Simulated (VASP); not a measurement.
# NiRh (R-3m) in VASP: further runs

NiRh is run at these levels: PBEsol; tasks: single point.

Everything below comes from runs of VASP 6.6.1. Logs are shortened: lines on timing, memory, paths and dates and some standing lists are left out, and cuts for length are marked.

## (1) The cell of the first run

Symmetry: R-3m, No. 166, trigonal system. The conventional cell has a = 2.628 Å, b = 2.628 Å, c = 12.335 Å, α = 90.00°, β = 90.00°, γ = 120.00°. Ni (site symmetry -3m) has 6 Rh at 2.56 Å and 6 Ni at 2.63 Å within 3.4 Å. Within 3.4 Å of Rh (site symmetry -3m) lie 6 Ni at 2.56 Å and 6 Rh at 2.63 Å.

## (2) Single point, PBEsol, collinear spin, zero start

The input, INCAR:

```
SYSTEM = NiRh
ALGO = Normal ; EDIFF = 1E-6
ENCUT = 520 ; GGA = PS
ISIF = 2 ; ISMEAR = -1
ISPIN = 2 ; LASPH = .TRUE.
LCHARG = .FALSE. ; LMAXMIX = 4
LORBIT = 11 ; LREAL = .FALSE.
LWAVE = .FALSE. ; MAGMOM = 0 0
NBANDS = 24 ; NELM = 150
NUPDOWN = 0.0 ; PREC = Accurate
SIGMA = 0.05
```

The input, KPOINTS:

```
k-points
0
G
  15 15 15
  0 0 0
```

The input, POSCAR:

```
NiRh
1.0
    1.3141283400      0.7587123509      4.1117064147
   -1.3141283400      0.7587123509      4.1117064147
    0.0000000000     -1.5174247017      4.1117064147
Ni Rh
1 1
Direct
    0.0000000000      0.0000000000      0.0000000000
    0.5000000000      0.5000000000      0.5000000000
```

Potentials or basis: VASP PAW PBE potentials, release 64 (Ni, Rh_pv).

On the command line:

```
$ cat potpaw_PBE.64/Ni/POTCAR potpaw_PBE.64/Rh_pv/POTCAR > POTCAR
$ mpirun -np 1 vasp_std > vasp.out
```

OUTCAR:

```text
SYSTEM = NiRh
   EDIFF = 1E-6
   ENCUT = 520
   GGA = PS
   ISIF = 2
   ISMEAR = -1
   ISPIN = 2
   LASPH = .TRUE.
   LORBIT = 11
   LREAL = .FALSE.
   NELM = 150
   NUPDOWN = 0.0
   PREC = Accurate

 ion  position               nearest neighbor table
   1  0.000  0.000  0.000-   2 2.56   2 2.56   2 2.56   2 2.56   2 2.56   2 2.56
   2  0.500  0.500  0.500-   1 2.56   1 2.56   1 2.56   1 2.56   1 2.56   1 2.56

  LATTYP: Found a trigonal (rhomboedric) cell.
 ALAT       =     4.3827739351
 COS(alpha) =     0.8201926594

  Lattice vectors:

 A1 = (   1.3141283400,   0.7587123509,   4.1117064147)
 A2 = (  -1.3141283400,   0.7587123509,   4.1117064147)
 A3 = (   0.0000000000,  -1.5174247017,   4.1117064147)

Analysis of symmetry for initial positions (statically):
=====================================================================
 Subroutine PRICEL returns:
 Original cell was already a primitive cell.

 Routine SETGRP: Setting up the symmetry group for a
 trigonal (rhombohedral) supercell.

 Subroutine GETGRP returns: Found 12 space group operations
 (whereof 12 operations were pure point group operations)
 out of a pool of 12 trial point group operations.

The static configuration has the point symmetry D_3d.

Analysis of symmetry for dynamics (positions and initial velocities):
=====================================================================
 Subroutine PRICEL returns:
 Original cell was already a primitive cell.

 Routine SETGRP: Setting up the symmetry group for a
 trigonal (rhombohedral) supercell.

 Subroutine GETGRP returns: Found 12 space group operations
 (whereof 12 operations were pure point group operations)
 out of a pool of 12 trial point group operations.

The dynamic configuration has the point symmetry D_3d.

Analysis of structural, dynamic, and magnetic symmetry:
=====================================================================
 Subroutine PRICEL returns:
 Original cell was already a primitive cell.

 Routine SETGRP: Setting up the symmetry group for a
 trigonal (rhombohedral) supercell.

 Subroutine GETGRP returns: Found 12 space group operations
 (whereof 12 operations were pure point group operations)
 out of a pool of 12 trial point group operations.

The overall configuration has the point symmetry D_3d.

 Subroutine INISYM returns: Found 12 space group operations
 (whereof 12 operations are pure point group operations),
 and found     1 'primitive' translations

----------------------------------------------------------------------------------------

                                     Primitive cell

  volume of cell :      24.5973

  direct lattice vectors                    reciprocal lattice vectors
     1.314128340  0.758712351  4.111706415     0.380480342  0.219670428  0.081069342
    -1.314128340  0.758712351  4.111706415    -0.380480342  0.219670428  0.081069342
     0.000000000 -1.517424702  4.111706415     0.000000000 -0.439340856  0.081069342

  length of vectors
     4.382773935  4.382773935  4.382773935     0.446757905  0.446757905  0.446757905

  position of ions in fractional coordinates (direct lattice)
     0.000000000  0.000000000  0.000000000
     0.500000000  0.500000000  0.500000000

  ion indices of the primitive-cell ions
   primitive index   ion index
                 1           1
                 2           2

----------------------------------------------------------------------------------------

 KPOINTS: k-points

Automatic generation of k-mesh.
 Grid dimensions read from file:
 generate k-points for:   15   15   15

 Generating k-lattice:

  Cartesian coordinates                     Fractional coordinates (reciprocal lattice)
     0.025365356  0.014644695  0.005404623     0.066666667  0.000000000 -0.000000000
    -0.025365356  0.014644695  0.005404623     0.000000000  0.066666667 -0.000000000
     0.000000000 -0.029289390  0.005404623     0.000000000  0.000000000  0.066666667

  Length of vectors
     0.029783860  0.029783860  0.029783860

  Shift w.r.t. Gamma in fractional coordinates (k-lattice)
     0.000000000  0.000000000  0.000000000

 Subroutine IBZKPT returns following result:
 ===========================================

 Found    344 irreducible k-points:

 Following reciprocal coordinates:
            Coordinates               Weight
  0.000000  0.000000  0.000000      1.000000
  0.066667 -0.000000  0.000000      6.000000
  0.133333  0.000000  0.000000      6.000000
  0.200000  0.000000  0.000000      6.000000
  0.266667  0.000000  0.000000      6.000000
  0.333333  0.000000  0.000000      6.000000
[... 16 lines left out ...]
  0.133333  0.133333  0.000000      6.000000
  0.200000  0.133333 -0.000000     12.000000
 [... further k-points ...]
   k-points           NKPTS =    344   k-points in BZ     NKDIM =    344   number of bands    NBANDS=     24
   number of dos      NEDOS =    301   number of ions     NIONS =      2
   total plane-waves  NPLWV =  46656
   dimension x,y,z NGX =    36 NGY =   36 NGZ =   36
   dimension x,y,z NGXF=    72 NGYF=   72 NGZF=   72
   ions per type =               1   1
   NGX,Y,Z   is equivalent  to a cutoff of  13.66, 13.66, 13.66 a.u.
   NGXF,Y,Z  is equivalent  to a cutoff of  27.31, 27.31, 27.31 a.u.
 SYSTEM =  NiRh
   PREC   = accura    normal or accurate (medium, high low for compatibility)
   ISTART =      0    job   : 0-new  1-cont  2-samecut
   ICHARG =      2    charge: 1-file 2-atom 10-const
   ISPIN  =      2    spin polarized calculation?
   LNONCOLLINEAR =      F non collinear calculations
   LSORBIT =      F    spin-orbit coupling
   LASPH  =      T    aspherical Exc in radial PAW
   ENCUT  =  520.0 eV  38.22 Ry    6.18 a.u.   8.15  8.15  8.15*2*pi/ulx,y,z
   NELM   =    150;   NELMIN=  2; NELMDL= -5     # of ELM steps
   EDIFF  = 0.1E-05   stopping-criterion for ELM
   LREAL  =      F    real-space projection
   EDIFFG = 0.1E-04   stopping-criterion for IOM
   NSW    =      0    number of steps for IOM
   IBRION =     -1    ionic relax: 0-MD 1-quasi-New 2-CG
   NFREE  =      0    steps in history (QN), initial steepest desc. (CG)
   ISIF   =      2    stress and relaxation
   ISYM   =      2    0-nonsym 1-usesym 2-fastsym
   POTIM  = 0.5000    time-step for ionic-motion
   TEBEG  =    0.0;   TEEND  =   0.0 temperature during run
   PSTRESS=    0.0 pullay stress
   NELECT =      25.0000    total number of electrons
   NUPDOWN=       0.0000    fix difference up-down
   EMIN   =  10.00;   EMAX   =-10.00  energy-range for DOS
   EFERMI =   0.00;   METHOD = LEGACY
   ISMEAR =    -1;   SIGMA  =   0.05  broadening in eV -4-tet -1-fermi 0-gaus
   EFERMI_NEDOS =   21; number of points for ismear=-14 and -15
   IALGO  =     38    algorithm
   IMIX   =      4    mixing-type and parameters
     AMIX     =   0.40;   BMIX     =  1.00
     AMIX_MAG =   1.60;   BMIX_MAG =  1.00
  volume/ion in A,a.u.               =      12.30        83.00
  Fermi-wavevector in a.u.,A,eV,Ry     =   1.645983  3.110457 36.861731  2.709261
  Thomas-Fermi vector in A             =   2.735688
   LORBIT       =     11    0 simple, 1 ext, 2 COOP (PROOUT), +10 PAW based schemes
   GGA     = PS    functional components
   LHFCALC =     F    Hartree Fock is set to
   AEXX    =    0.0000 exact exchange contribution
   IVDW    =     0    specifies the selected vdW correction
   LEPSILON=     F    determine dielectric tensor
   LRPA    =     F    only Hartree local field effects (RPA)
 spin polarized calculation
  energy-cutoff  :      520.00
  volume of cell :       24.60
 maximum number of plane-waves:       675
 NGX is ok and might be reduce to    36
   NGX = 17   NGY = 17   NGZ = 17

 number of electron      25.0000005 magnetization      -0.0000000

 number of electron      25.0000005 magnetization       0.0000000

 Free energy of the ion-electron system (eV)
  ---------------------------------------------------
  ext. energy  EPLUGINS =         0.00000000
  ---------------------------------------------------
  free energy    TOTEN  =       -14.14292603 eV

  energy without entropy =      -14.11182110  energy(sigma->0) =      -14.12737357

 E-fermi :  10.5527     XC(G=0): -13.8650

 val. band max:       10.5506795789   @ k =  -0.3333   0.2667   0.1333
 cond. band min:      10.5534029584   @ k =  -0.4667   0.3333   0.2000
 fundamental gap:      0.0027233795
 Fermi energy:        10.5526720241

 spin component 1

 k-point     1 :       0.0000    0.0000    0.0000
  band No.  band energies     occupation
      1     -36.0092      1.00000
      2     -35.7046      1.00000
      3     -35.7046      1.00000
      4       2.1303      1.00000
      5       4.9230      1.00000
      6       7.5092      1.00000
[... 16 lines left out ...]
     23      35.3879      0.00000
     24      36.7493      0.00000

 k-point     2 :       0.0667   -0.0000    0.0000
  band No.  band energies     occupation
      1     -36.0050      1.00000
      2     -35.7362      1.00000
      3     -35.7121      1.00000
      4       2.2886      1.00000
      5       5.0460      1.00000
      6       7.4187      1.00000
[... 16 lines left out ...]
     23      35.1038      0.00000
     24      36.1507      0.00000

 k-point     3 :       0.1333    0.0000    0.0000
  band No.  band energies     occupation
      1     -35.9929      1.00000
      2     -35.8248      1.00000
      3     -35.7330      1.00000
      4       2.7459      1.00000
      5       5.3839      1.00000
      6       7.1918      1.00000
[... 16 lines left out ...]
     23      34.3955      0.00000
     24      35.9365      0.00000
[... 514 lines left out ...]
 k-point    23 :       0.1333    0.1333    0.0000
  band No.  band energies     occupation
      1     -35.9932      1.00000
      2     -35.8248      1.00000
      3     -35.7329      1.00000
      4       2.8018      1.00000
      5       5.3715      1.00000
      6       7.2187      1.00000
[... 16 lines left out ...]
     23      34.9017      0.00000
     24      35.6075      0.00000

 k-point    24 :       0.2000    0.1333   -0.0000
  band No.  band energies     occupation
      1     -35.9822      1.00000
      2     -35.9013      1.00000
      3     -35.7558      1.00000
      4       3.2543      1.00000
      5       5.6539      1.00000
      6       7.0304      1.00000
[... 16 lines left out ...]
     23      34.3483      0.00000
     24      35.9704      0.00000

 [... further k-points ...]

 spin component 2

 k-point     1 :       0.0000    0.0000    0.0000
  band No.  band energies     occupation
      1     -36.0092      1.00000
      2     -35.7046      1.00000
      3     -35.7046      1.00000
      4       2.1303      1.00000
      5       4.9230      1.00000
      6       7.5092      1.00000
[... 16 lines left out ...]
     23      35.3879      0.00000
     24      36.7493      0.00000

 k-point     2 :       0.0667   -0.0000    0.0000
  band No.  band energies     occupation
      1     -36.0050      1.00000
      2     -35.7362      1.00000
      3     -35.7121      1.00000
      4       2.2886      1.00000
      5       5.0460      1.00000
      6       7.4187      1.00000
[... 16 lines left out ...]
     23      35.1038      0.00000
     24      36.1507      0.00000

 k-point     3 :       0.1333    0.0000    0.0000
  band No.  band energies     occupation
      1     -35.9929      1.00000
      2     -35.8248      1.00000
      3     -35.7330      1.00000
      4       2.7459      1.00000
      5       5.3839      1.00000
      6       7.1918      1.00000
[... 16 lines left out ...]
     23      34.3955      0.00000
     24      35.9365      0.00000
[... 514 lines left out ...]
 k-point    23 :       0.1333    0.1333    0.0000
  band No.  band energies     occupation
      1     -35.9932      1.00000
      2     -35.8248      1.00000
      3     -35.7329      1.00000
      4       2.8018      1.00000
      5       5.3715      1.00000
      6       7.2187      1.00000
[... 16 lines left out ...]
     23      34.9017      0.00000
     24      35.6075      0.00000

 k-point    24 :       0.2000    0.1333   -0.0000
  band No.  band energies     occupation
      1     -35.9822      1.00000
      2     -35.9013      1.00000
      3     -35.7558      1.00000
      4       3.2543      1.00000
      5       5.6539      1.00000
      6       7.0304      1.00000
[... 16 lines left out ...]
     23      34.3483      0.00000
     24      35.9704      0.00000

 [... further k-points ...]

------------------------ aborting loop because EDIFF is reached ----------------------------------------

  FORCE on cell =-STRESS in cart. coord.  units (eV):
  Direction    XX          YY          ZZ          XY          YZ          ZX
  --------------------------------------------------------------------------------------
  -------------------------------------------------------------------------------------
  Total       -0.6449641     -0.6449641     -0.4139479     -0.0000000     -0.0000000      0.0000000
  in kB      -42.0104995    -42.0104995    -26.9629843     -0.0000000     -0.0000000      0.0000000
  external PRESSURE =     -36.9946611 kB  Pullay stress =       0.0000000 kB

 VOLUME and BASIS-vectors are now :
 -----------------------------------------------------------------------------
  energy-cutoff  :      520.00
  volume of cell :       24.60
      direct lattice vectors                 reciprocal lattice vectors
     1.314128340  0.758712351  4.111706415     0.380480342  0.219670428  0.081069342
    -1.314128340  0.758712351  4.111706415    -0.380480342  0.219670428  0.081069342
     0.000000000 -1.517424702  4.111706415     0.000000000 -0.439340856  0.081069342

 POSITION                                       TOTAL-FORCE (eV/Angst)
 -----------------------------------------------------------------------------------
      0.00000      0.00000      0.00000         0.000000     -0.000000      0.000000
      0.00000      0.00000      6.16756        -0.000000      0.000000     -0.000000
 -----------------------------------------------------------------------------------
    total drift:                                0.000000     -0.000000      0.000000

  FREE ENERGIE OF THE ION-ELECTRON SYSTEM (eV)
  ---------------------------------------------------
  free  energy   TOTEN  =       -14.1429260345 eV

  energy  without entropy=      -14.1118211028  energy(sigma->0) =      -14.12737357

 total charge

# of ion       s       p       d       tot
------------------------------------------
    1        0.475   0.481   8.312   9.269
    2        0.434   6.321   7.099  13.855
--------------------------------------------------
tot          0.910   6.803  15.412  23.124

 magnetization (x)

# of ion       s       p       d       tot
------------------------------------------
    1       -0.000  -0.000  -0.000  -0.000
    2        0.000  -0.000   0.000   0.000
--------------------------------------------------
tot         -0.000  -0.000  -0.000  -0.000
```

It took 23 min on 1 thread of Intel Xeon 8259CL, shared host; peak memory 0.49 GiB.

What came out:

- Free energy: -14.1429 eV
- Pressure: -3.7 GPa
- Net moment: 0.00 μB per cell
- Valence electrons inside the program's atomic spheres: Ni 9.27; Rh 13.86

Stress tensor (GPa, compression positive):
```
-4.20  0.00  0.00
 0.00 -4.20  0.00
 0.00  0.00 -2.70
```

Caveat: the cell stands under tension; the PAW data sets were made with another functional, which shifts forces and pressure a little; the total moment is fixed, so each spin has its own Fermi level.

## (3) Single point, PBEsol, collinear spin, ferromagnetic start

The input, INCAR:

```
  PREC = Accurate
  ENCUT = 520
  EDIFF = 1E-6
  ISMEAR = -1
  SIGMA = 0.05
  LREAL = F
  LASPH = T
  NELM = 150
  ALGO = Normal
  ISIF = 2
  LWAVE = F
  LCHARG = T
  ISPIN = 2
  MAGMOM = 0.895 0.375
  LORBIT = 11
  NUPDOWN = 1.27
  LMAXMIX = 4
  GGA = PS
  LELF = T
  LVHAR = T
  NBANDS = 24
```

The input, KPOINTS:

```
Automatic mesh
0
Gamma
  15 15 15
```

POSCAR is that of step 2.

Potentials or basis: VASP PAW PBE potentials, release 64 (Ni, Rh_pv).

On the command line:

```
$ cat potpaw_PBE.64/Ni/POTCAR potpaw_PBE.64/Rh_pv/POTCAR > POTCAR
$ mpirun -np 1 vasp_std > vasp.out
```

It took 22 min on 1 thread of Intel Xeon 8259CL, shared host; peak memory 0.49 GiB.

The run converged. Its results:

- Free energy: -14.1409 eV
- Pressure: -1.1 GPa
- Net moment: 1.27 μB per cell
- Site moments: Ni +0.77; Rh +0.51 μB
- Valence electrons inside the program's atomic spheres: Ni 9.26; Rh 13.87

Stress tensor (GPa, compression positive):
```
-2.88  0.00  0.00
 0.00 -2.88  0.00
 0.00  0.00  2.41
```

Caveat: the PAW data sets were made with another functional, which shifts forces and pressure a little; the total moment is fixed, so each spin has its own Fermi level.
